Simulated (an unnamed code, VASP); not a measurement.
# BaTiO3 in two plane-wave programs, part 2 of 3

One calculation is typed for both programs; each brings its own data sets. How far apart do they land? The cell is taken from a series of runs on this material, whose earlier steps may have relaxed, scaled, displaced or heated it; both programs get it as it stands.

VASP 6.6.1 and the unnamed code.

So far: The structure; VASP: zone-centre phonons, PBEsol.

### Step 2. VASP: zone-centre phonons, PBEsol (continued)

Level of this step: PBEsol, no spin polarisation; plane waves and PAW (Ba_sv, Ti_sv, O) (VASP).

Parts of OUTCAR (step 2):

```text
ion  position               nearest neighbor table
   1  0.000  0.000  0.999-   4 2.79   5 2.79   5 2.79   4 2.79   3 2.83   3 2.83   3 2.83   3 2.83
                             4 2.88   5 2.88   5 2.88   4 2.88   2 3.44   2 3.44   2 3.44   2 3.44
   2  0.500  0.500  0.485-   3 1.84   4 2.00   5 2.00   4 2.00   5 2.00   3 2.18   1 3.44   1 3.44
                             1 3.44   1 3.44   1 3.50   1 3.50   1 3.50   1 3.50
   3  0.500  0.500  0.027-   2 1.84   2 2.18   1 2.83   1 2.83   1 2.83   1 2.83
   4  0.500  0.000  0.516-   2 2.00   2 2.00   1 2.79   1 2.79   1 2.88   1 2.88
   5  0.000  0.500  0.516-   2 2.00   2 2.00   1 2.79   1 2.79   1 2.88   1 2.88

  LATTYP: Found a simple tetragonal cell.
 ALAT       =     3.9998000000
 C/A-ratio  =     1.0045502275

 Subroutine GETGRP returns: Found  8 space group operations
 (whereof  8 operations were pure point group operations)

The static configuration has the point symmetry C_4v.

 Found     40 irreducible k-points:

   k-points           NKPTS =     40   k-points in BZ     NKDIM =     40   number of bands    NBANDS=     26

   dimension x,y,z NGX =    32 NGY =   32 NGZ =   32
   dimension x,y,z NGXF=    64 NGYF=   64 NGZF=   64

   ENCUT  =  600.0 eV  44.10 Ry    6.64 a.u.   7.99  7.99  8.02*2*pi/ulx,y,z

   NELECT =      40.0000    total number of electrons

 k-points in reciprocal lattice and weights: Automatic mesh
   0.00000000  0.00000000  0.00000000       0.005
   0.16666667  0.00000000  0.00000000       0.019
   0.33333333  0.00000000  0.00000000       0.019
   0.50000000  0.00000000  0.00000000       0.009
   0.16666667  0.16666667  0.00000000       0.019
   0.33333333  0.16666667  0.00000000       0.037
   0.50000000  0.16666667  0.00000000       0.019
   0.33333333  0.33333333  0.00000000       0.019
   0.50000000  0.33333333  0.00000000       0.019
[...]
0.50000000  0.33333333  0.50000000       0.019
   0.50000000  0.50000000  0.50000000       0.005

 average (electrostatic) potential at core
       1 -32.8110       2 -76.6654       3 -69.8895       4 -69.6489       5 -69.6489

 Eigenvectors and eigenvalues of the dynamical matrix
 ----------------------------------------------------

   1 f  =   15.542336 THz    97.655376 2PiTHz  518.436520 cm-1    64.277907 meV
             X         Y         Z           dx          dy          dz
      0.000000  0.000000  4.014104    -0.000000    0.000000    0.002682
      1.999900  1.999900  1.947733     0.000000    0.000000    0.108586
      1.999900  1.999900  0.106901    -0.000000   -0.000000   -0.871108
      1.999900  0.000000  2.074518    -0.000000    0.000000    0.338654
      0.000000  1.999900  2.074518     0.000000   -0.000000    0.338654

   2 f  =   13.691072 THz    86.023540 2PiTHz  456.684993 cm-1    56.621697 meV
             X         Y         Z           dx          dy          dz
      0.000000  0.000000  4.014104     0.004816    0.011534    0.000000
      1.999900  1.999900  1.947733    -0.071935   -0.172262    0.000000
      1.999900  1.999900  0.106901     0.182426    0.436854   -0.000000
      1.999900  0.000000  2.074518     0.195599   -0.641455   -0.000000
      0.000000  1.999900  2.074518    -0.267866    0.468400    0.000000

   3 f  =   13.691072 THz    86.023540 2PiTHz  456.684993 cm-1    56.621697 meV
             X         Y         Z           dx          dy          dz
      0.000000  0.000000  4.014104     0.011534   -0.004816   -0.000000
      1.999900  1.999900  1.947733    -0.172262    0.071935   -0.000000
      1.999900  1.999900  0.106901     0.436854   -0.182426    0.000000
      1.999900  0.000000  2.074518     0.468400    0.267866   -0.000000
      0.000000  1.999900  2.074518    -0.641455   -0.195599   -0.000000

   4 f  =    9.371574 THz    58.883337 2PiTHz  312.602063 cm-1    38.757699 meV
             X         Y         Z           dx          dy          dz
      0.000000  0.000000  4.014104     0.000000   -0.000000    0.045619
      1.999900  1.999900  1.947733     0.000000   -0.000000   -0.735628
      1.999900  1.999900  0.106901    -0.000000    0.000000    0.253001
      1.999900  0.000000  2.074518     0.000000   -0.000000    0.443148
      0.000000  1.999900  2.074518     0.000000   -0.000000    0.443148

   5 f  =    8.853683 THz    55.629331 2PiTHz  295.327079 cm-1    36.615875 meV
             X         Y         Z           dx          dy          dz
      0.000000  0.000000  4.014104    -0.000000    0.000000    0.000000
      1.999900  1.999900  1.947733     0.000000   -0.000000   -0.000000
      1.999900  1.999900  0.106901    -0.000000    0.000000    0.000000
      1.999900  0.000000  2.074518     0.000000   -0.000000    0.707107
      0.000000  1.999900  2.074518     0.000000   -0.000000   -0.707107

   6 f  =    8.635800 THz    54.260332 2PiTHz  288.059284 cm-1    35.714783 meV
             X         Y         Z           dx          dy          dz
      0.000000  0.000000  4.014104     0.000411   -0.003236   -0.000000
      1.999900  1.999900  1.947733     0.001693   -0.013321    0.000000
      1.999900  1.999900  0.106901    -0.091447    0.719380   -0.000000
      1.999900  0.000000  2.074518     0.086811   -0.005232   -0.000000
      0.000000  1.999900  2.074518     0.000665   -0.682917    0.000000

   7 f  =    8.635800 THz    54.260332 2PiTHz  288.059284 cm-1    35.714783 meV
             X         Y         Z           dx          dy          dz
      0.000000  0.000000  4.014104     0.003236    0.000411    0.000000
      1.999900  1.999900  1.947733     0.013321    0.001693    0.000000
      1.999900  1.999900  0.106901    -0.719380   -0.091447   -0.000000
      1.999900  0.000000  2.074518     0.682917    0.000665   -0.000000
      0.000000  1.999900  2.074518     0.005232    0.086811   -0.000000

   8 f  =    5.206880 THz    32.715791 2PiTHz  173.682815 cm-1    21.533915 meV
             X         Y         Z           dx          dy          dz
      0.000000  0.000000  4.014104    -0.186437    0.613489    0.000000
      1.999900  1.999900  1.947733     0.158767   -0.522439   -0.000000
      1.999900  1.999900  0.106901     0.091981   -0.302671   -0.000000
      1.999900  0.000000  2.074518     0.094025   -0.280726   -0.000000
      0.000000  1.999900  2.074518     0.085312   -0.309398   -0.000000

   9 f  =    5.206880 THz    32.715791 2PiTHz  173.682815 cm-1    21.533915 meV
             X         Y         Z           dx          dy          dz
      0.000000  0.000000  4.014104    -0.613489   -0.186437   -0.000000
      1.999900  1.999900  1.947733     0.522439    0.158767    0.000000
      1.999900  1.999900  0.106901     0.302671    0.091981    0.000000
      1.999900  0.000000  2.074518     0.309398    0.085312    0.000000
      0.000000  1.999900  2.074518     0.280726    0.094025    0.000000

  10 f  =    5.089870 THz    31.980597 2PiTHz  169.779789 cm-1    21.050002 meV
             X         Y         Z           dx          dy          dz
      0.000000  0.000000  4.014104    -0.000000   -0.000000    0.639888
      1.999900  1.999900  1.947733     0.000000    0.000000   -0.491475
      1.999900  1.999900  0.106901     0.000000    0.000000   -0.329043
      1.999900  0.000000  2.074518     0.000000    0.000000   -0.346934
      0.000000  1.999900  2.074518     0.000000    0.000000   -0.346934

  11 f/i=    0.002400 THz     0.015077 2PiTHz    0.080044 cm-1     0.009924 meV
             X         Y         Z           dx          dy          dz
      0.000000  0.000000  4.014104     0.368999    0.672683    0.000000
      1.999900  1.999900  1.947733     0.218117    0.397626    0.000000
      1.999900  1.999900  0.106901     0.126087    0.229855    0.000000
      1.999900  0.000000  2.074518     0.125852    0.229384    0.000000
      0.000000  1.999900  2.074518     0.125828    0.229427    0.000000

  12 f/i=    0.002400 THz     0.015077 2PiTHz    0.080044 cm-1     0.009924 meV
             X         Y         Z           dx          dy          dz
      0.000000  0.000000  4.014104    -0.672683    0.368999    0.000000
      1.999900  1.999900  1.947733    -0.397626    0.218117    0.000000
      1.999900  1.999900  0.106901    -0.229855    0.126087    0.000000
      1.999900  0.000000  2.074518    -0.229427    0.125828    0.000000
      0.000000  1.999900  2.074518    -0.229384    0.125852    0.000000

  13 f/i=    0.008060 THz     0.050645 2PiTHz    0.268868 cm-1     0.033335 meV
             X         Y         Z           dx          dy          dz
      0.000000  0.000000  4.014104     0.000000    0.000000   -0.767108
      1.999900  1.999900  1.947733     0.000000    0.000000   -0.453335
      1.999900  1.999900  0.106901     0.000000    0.000000   -0.262473
      1.999900  0.000000  2.074518     0.000000    0.000000   -0.261859
      0.000000  1.999900  2.074518     0.000000    0.000000   -0.261859

  14 f/i=    5.460107 THz    34.306862 2PiTHz  182.129554 cm-1    22.581177 meV
             X         Y         Z           dx          dy          dz
      0.000000  0.000000  4.014104    -0.002710   -0.005948   -0.000000
      1.999900  1.999900  1.947733    -0.281527   -0.617967   -0.000000
      1.999900  1.999900  0.106901     0.118141    0.259326   -0.000000
      1.999900  0.000000  2.074518     0.128042    0.547691   -0.000000
      0.000000  1.999900  2.074518     0.249511    0.281059   -0.000000

  15 f/i=    5.460107 THz    34.306862 2PiTHz  182.129554 cm-1    22.581177 meV
             X         Y         Z           dx          dy          dz
      0.000000  0.000000  4.014104    -0.005948    0.002710   -0.000000
      1.999900  1.999900  1.947733    -0.617967    0.281527    0.000000
      1.999900  1.999900  0.106901     0.259326   -0.118141   -0.000000
      1.999900  0.000000  2.074518     0.281059   -0.249511    0.000000
      0.000000  1.999900  2.074518     0.547691   -0.128042    0.000000

 MACROSCOPIC STATIC DIELECTRIC TENSOR IONIC CONTRIBUTION
 ------------------------------------------------------
           0.621530    -0.000000    -0.000000
          -0.000000     0.621530    -0.000000
          -0.000000    -0.000000    22.593911
 ------------------------------------------------------

 ELASTIC MODULI CONTR FROM IONIC RELAXATION (kBar)
 Direction    XX          YY          ZZ          XY          YZ          ZX
 --------------------------------------------------------------------------------
 XX         -55.9915     13.4512   -164.3001      0.0000      0.0000     -0.0000
 YY          13.4512    -55.9915   -164.3001      0.0000     -0.0000      0.0000
 ZZ        -164.3001   -164.3001  -1580.8874      0.0000      0.0000      0.0000
 XY           0.0000      0.0000      0.0000      0.0000      0.0000      0.0000
 YZ           0.0000     -0.0000      0.0000      0.0000    -11.3974      0.0000
 ZX          -0.0000      0.0000      0.0000      0.0000      0.0000     -7.7148
 --------------------------------------------------------------------------------

 PIEZOELECTRIC TENSOR IONIC CONTR  for field in x, y, z        (C/m^2)
          XX          YY          ZZ          XY          YZ          ZX
  --------------------------------------------------------------------------------
  x    -0.00000     0.00000     0.00000     0.00000    -0.00000    -0.02377
  y     0.00000    -0.00000     0.00000     0.00000    -0.01675     0.00000
  z    -0.44360    -0.44360    -4.91985     0.00000     0.00000    -0.00000
```

This run has no spin polarisation, so a moment on Ti, if there is one, isn't seen. The dielectric response converges more slowly with the mesh than energies do, so tensor and charges may still move on a finer one. With imaginary modes the cell is no minimum, so the ionic parts of its dielectric, piezoelectric and elastic tensors have no meaning. Harder data sets than Ba_sv exist (the GW ones), and pressures, volumes and forces can shift noticeably with them.

(Continued in part 3 of 3.)

[Lines on the potential files, build, host, timing and source positions are cut from VASP's logs without a mark.]

[Logs are printed without paths, hosts, clocks, repeated set-up lines and the standing remarks that a program may print on its own settings, such as how far it seeks lower states.]

[Hosts, paths, dates, database ids (printed as entryN), source tags and the programs' standing remarks are cut or masked in the printed files.]

[VASP runs that did not converge can be left out without a line of their own.]
